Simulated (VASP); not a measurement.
# BaHI (P4/nmm) in VASP: further runs, part 2 of 2

VASP 6.6.1. The steps go on from the part before.

## (3) Single point, r2SCAN

This run uses another cell than the first one, of 30.43 Å³/atom.

POSCAR

```
BaHI
1.0
    4.8043999500      0.0000000000      0.0000000000
    0.0000000000      4.8043999500      0.0000000000
    0.0000000000      0.0000000000      7.9110429100
Ba H I
2 2 2
Direct
    0.0000000000      0.5000000000      0.1705458910
    0.5000000000      0.0000000000      0.8294541090
    0.0000000000      0.0000000000      0.0000000000
    0.5000000000      0.5000000000      0.0000000000
    0.0000000000      0.5000000000      0.6630833303
    0.5000000000      0.0000000000      0.3369166697
```

INCAR.step1

```
SYSTEM = BaHI
PREC = Accurate
ENCUT = 520
ISMEAR = -1
SIGMA = 0.02
LREAL = .False.
LASPH = .True.
NELM = 100
NBANDS = 27
GGA = PE
ALGO = Normal
EDIFF = 1E-4
LWAVE = .True.
LCHARG = .False.
```

INCAR.step2

```
SYSTEM = BaHI
PREC = Accurate
ENCUT = 520
EDIFF = 1E-6
ISMEAR = -1
SIGMA = 0.02
LREAL = .False.
LASPH = .True.
NELM = 100
ALGO = Normal
ISIF = 2
LWAVE = .False.
LCHARG = .True.
METAGGA = R2SCAN
LMIXTAU = .True.
LELF = .True.
LVHAR = .True.
NBANDS = 27
ISTART = 1
```

KPOINTS

```
Automatic mesh
0
Gamma
  6 6 4
  0 0 0
```

Potentials or basis: VASP PAW PBE potentials, release 64 (Ba_sv, H, I).

On the command line:

```
> cat potpaw_PBE.64/Ba_sv/POTCAR potpaw_PBE.64/H/POTCAR potpaw_PBE.64/I/POTCAR > POTCAR
> cp INCAR.step1 INCAR
> mpirun -np 1 vasp_std > vasp.out
> cp INCAR.step2 INCAR
> mpirun -np 1 vasp_std > vasp.out
```

OUTCAR:

```text
SYSTEM = BaHI
   PREC = Accurate
   ENCUT = 520
   EDIFF = 1E-6
   ISMEAR = -1
   LREAL = .False.
   LASPH = .True.
   NELM = 100
   ISIF = 2
   METAGGA = R2SCAN
   ISTART = 1

 ion  position               nearest neighbor table
   1  0.000  0.500  0.171-   3 2.76   4 2.76   3 2.76   4 2.76   6 3.64   6 3.64   6 3.64   6 3.64
                             5 3.90   5 4.01   2 4.34   2 4.34   2 4.34   2 4.34
   2  0.500  0.000  0.829-   3 2.76   4 2.76   4 2.76   3 2.76   5 3.64   5 3.64   5 3.64   5 3.64
                             6 3.90   6 4.01   1 4.34   1 4.34   1 4.34   1 4.34
   3  0.000  0.000  0.000-   1 2.76   2 2.76   1 2.76   2 2.76
[... 933 lines left out ...]
  Total       -0.8744137     -0.8744137     -0.5774472      0.0000000      0.0000000     -0.0000000
  in kB       -7.6721214     -7.6721214     -5.0665325      0.0000000      0.0000000     -0.0000000
  external PRESSURE =      -6.8035918 kB  Pullay stress =       0.0000000 kB

 VOLUME and BASIS-vectors are now :
 -----------------------------------------------------------------------------
  energy-cutoff  :      520.00
  volume of cell :      182.60
      direct lattice vectors                 reciprocal lattice vectors
     4.804399950  0.000000000  0.000000000     0.208142538  0.000000000  0.000000000
     0.000000000  4.804399950  0.000000000     0.000000000  0.208142538  0.000000000
     0.000000000  0.000000000  7.911042910     0.000000000  0.000000000  0.126405584

 POSITION                                       TOTAL-FORCE (eV/Angst)
 -----------------------------------------------------------------------------------
      0.00000      2.40220      1.34920        -0.000000      0.000000      0.025402
      2.40220      0.00000      6.56185         0.000000      0.000000     -0.025402
      0.00000      0.00000      0.00000        -0.000000      0.000000      0.000000
      2.40220      2.40220      0.00000        -0.000000      0.000000      0.000000
      0.00000      2.40220      5.24568        -0.000000      0.000000     -0.032840
      2.40220      0.00000      2.66536        -0.000000     -0.000000      0.032840
 -----------------------------------------------------------------------------------
    total drift:                                0.000000      0.000000     -0.000000

  FREE ENERGIE OF THE ION-ELECTRON SYSTEM (eV)
  ---------------------------------------------------
  free  energy   TOTEN  =      -117.4180431315 eV

  energy  without entropy=     -117.4180431315  energy(sigma->0) =     -117.41804313
```

OUTCAR.step1:

```text
SYSTEM = BaHI
   PREC = Accurate
   ENCUT = 520
   ISMEAR = -1
   LREAL = .False.
   LASPH = .True.
   NELM = 100
[... 960 lines left out ...]
      2.40220      2.40220      0.00000         0.000000      0.000000      0.000000
      0.00000      2.40220      5.24568        -0.000000      0.000000     -0.020696
      2.40220      0.00000      2.66536         0.000000     -0.000000      0.020696
 -----------------------------------------------------------------------------------
    total drift:                                0.000000      0.000000     -0.000000

  FREE ENERGIE OF THE ION-ELECTRON SYSTEM (eV)
  ---------------------------------------------------
  free  energy   TOTEN  =       -20.9110148170 eV

  energy  without entropy=      -20.9110148170  energy(sigma->0) =      -20.91101482
```

OSZICAR.step1:

```text
N       E                     dE             d eps       ncg     rms          rms(c)
DAV:   1     0.225990058965E+03    0.22599E+03   -0.14126E+04  1620   0.109E+03
DAV:   2    -0.516830889816E+01   -0.23116E+03   -0.22433E+03  2231   0.208E+02
DAV:   3    -0.217745167812E+02   -0.16606E+02   -0.16543E+02  2151   0.601E+01
DAV:   4    -0.222471733030E+02   -0.47266E+00   -0.47218E+00  2565   0.910E+00
DAV:   5    -0.222514769173E+02   -0.43036E-02   -0.43031E-02  2147   0.937E-01    0.689E+00
DAV:   6    -0.211469331368E+02    0.11045E+01   -0.11907E+00  1865   0.435E+00    0.375E+00
DAV:   7    -0.208748060618E+02    0.27213E+00   -0.16676E+00  1917   0.539E+00    0.128E+00
DAV:   8    -0.209049171845E+02   -0.30111E-01   -0.24312E-01  1943   0.189E+00    0.670E-01
DAV:   9    -0.209079086228E+02   -0.29914E-02   -0.90234E-03  2282   0.419E-01    0.429E-01
DAV:  10    -0.209107855957E+02   -0.28770E-02   -0.68975E-03  2039   0.461E-01    0.852E-02
DAV:  11    -0.209109593712E+02   -0.17378E-03   -0.38545E-04  1978   0.985E-02    0.314E-02
DAV:  12    -0.209110148170E+02   -0.55446E-04   -0.11789E-04  1476   0.531E-02
   1 F= -.20911015E+02 E0= -.20911015E+02  d E =-.952056E-12
```

It took 3.7 min on 1 thread of Intel Xeon 6975P-C (Granite Rapids), shared host; peak memory 0.38 GiB.

Results:

| Quantity | Value |
| --- | --- |
| Free energy | -117.4180 eV |
| Pressure | -0.7 GPa |
| Largest force | 0.033 eV/Å |
| Band gap on the k mesh | 3.29 eV |

Forces on the atoms (eV/Å):
```
Ba   0.000  0.000  0.025
Ba   0.000  0.000 -0.025
H    0.000  0.000  0.000
H    0.000  0.000  0.000
I    0.000  0.000 -0.033
I    0.000  0.000  0.033
```

Caveat: the PAW data sets were made with another functional, which shifts forces and pressure a little; spin-orbit coupling is left out, which moves the levels of the heavy elements. A k mesh can miss the band edges.

## (4) Single point, r2SCAN

This run uses another cell than the first one, of 31.02 Å³/atom.

POSCAR

```
BaHI
1.0
    4.8350020500      0.0000000000      0.0000000000
    0.0000000000      4.8350020500      0.0000000000
    0.0000000000      0.0000000000      7.9614330800
Ba H I
2 2 2
Direct
    0.0000000000      0.5000000000      0.1696099930
    0.5000000000      0.0000000000      0.8303900070
    0.0000000000      0.0000000000      0.0000000000
    0.5000000000      0.5000000000      0.0000000000
    0.0000000000      0.5000000000      0.6648958021
    0.5000000000      0.0000000000      0.3351041979
```

INCAR.step1

```
SYSTEM = BaHI
ALGO = Normal ; EDIFF = 1E-4
ENCUT = 520 ; GGA = PE
ISMEAR = -1 ; LASPH = .True.
LCHARG = .False. ; LREAL = .False.
LWAVE = .True. ; NBANDS = 27
NELM = 80 ; PREC = Accurate
SIGMA = 0.02
```

INCAR.step2

```
SYSTEM = BaHI
ALGO = Normal ; EDIFF = 1E-6
ENCUT = 520 ; ISIF = 2
ISMEAR = -1 ; ISTART = 1
LASPH = .True. ; LCHARG = .False.
LMIXTAU = .True. ; LREAL = .False.
LWAVE = .False. ; METAGGA = R2SCAN
NBANDS = 27 ; NELM = 80
PREC = Accurate ; SIGMA = 0.02
```

KPOINTS

```
k-points
0
Gamma
  6 6 4
  0 0 0
```

On the command line:

```
> cat potpaw_PBE.64/Ba_sv/POTCAR potpaw_PBE.64/H/POTCAR potpaw_PBE.64/I/POTCAR > POTCAR
> cp INCAR.step1 INCAR
> mpirun -np 1 vasp_std > vasp.out
> cp INCAR.step2 INCAR
> mpirun -np 1 vasp_std > vasp.out
```

Run time: 3.2 min. Hardware: 1 thread of Intel Xeon 6975P-C (Granite Rapids), shared host; peak memory 0.37 GiB.

Results (log left out):

```yaml
Free_energy: -117.3978 eV
Pressure: -1.1 GPa
Largest_force: 0.037 eV/Å
Band_gap_on_the_k_mesh: 3.34 eV
```

Forces on the atoms (eV/Å):
```
Ba   0.000  0.000  0.021
Ba   0.000  0.000 -0.021
H    0.000  0.000  0.000
H    0.000  0.000  0.000
I    0.000  0.000 -0.037
I    0.000  0.000  0.037
```

Stress tensor (GPa, compression positive):
```
-1.23  0.00  0.00
 0.00 -1.23  0.00
 0.00  0.00 -0.84
```

Levels at points of the mesh, in eV from the valence-band top:
```
           k point  band 15  band 16  band 17  band 18  band 19  band 20  band 21  band 22
(0.00, 0.00, 0.00)    -1.27    -1.07    -1.07    -0.82     3.69     4.04     4.35     4.35
(0.50, 0.00, 0.00)    -1.57    -1.57    -0.39    -0.39     4.20     4.20     4.27     4.27
(0.50, 0.50, 0.00)    -1.52    -1.52    -0.98    -0.98     3.88     3.88     6.15     6.15
(0.00, 0.00, 0.50)    -1.27    -1.01    -1.01     0.00     3.34     4.41     4.42     4.42
(0.50, 0.00, 0.50)    -1.45    -1.45    -0.72    -0.72     4.63     4.63     4.76     4.76
(0.50, 0.50, 0.50)    -1.53    -1.53    -0.87    -0.87     5.06     5.06     6.28     6.28
```

Caveat: the PAW data sets were made with another functional, which shifts forces and pressure a little; spin-orbit coupling is left out, which moves the levels of the heavy elements. r2SCAN opens gaps a little over a GGA but as a rule still falls short of measured ones.

## (5) Overview

| cell | gap on the mesh (eV) | pressure (GPa) | largest force (eV/Å) |
| --- | --- | --- | --- |
| a = 4.773, b = 4.773, c = 7.860 Å, 6 atoms, atomic positions A | 3.24 | -0.2 | 0.03 |
| a = 4.804, b = 4.804, c = 7.911 Å, 6 atoms, atomic positions B | 3.29 | -0.7 | 0.03 |
| a = 4.835, b = 4.835, c = 7.961 Å, 6 atoms, atomic positions C | 3.34 | -1.1 | 0.04 |

Alike in all rows: task single point; level r2SCAN; potentials or basis VASP PAW PBE potentials, release 64 (Ba_sv, H, I); no spin polarisation; k mesh 6 × 6 × 4; cutoff (eV) 520; smearing fermi-dirac 0.02 eV.

Caveats: the PAW data sets were made with another functional, which shifts forces and pressure a little; spin-orbit coupling is left out, which moves the levels of the heavy elements.

Total energies depend on the potentials used, so only differences within one code and one set of settings carry meaning.
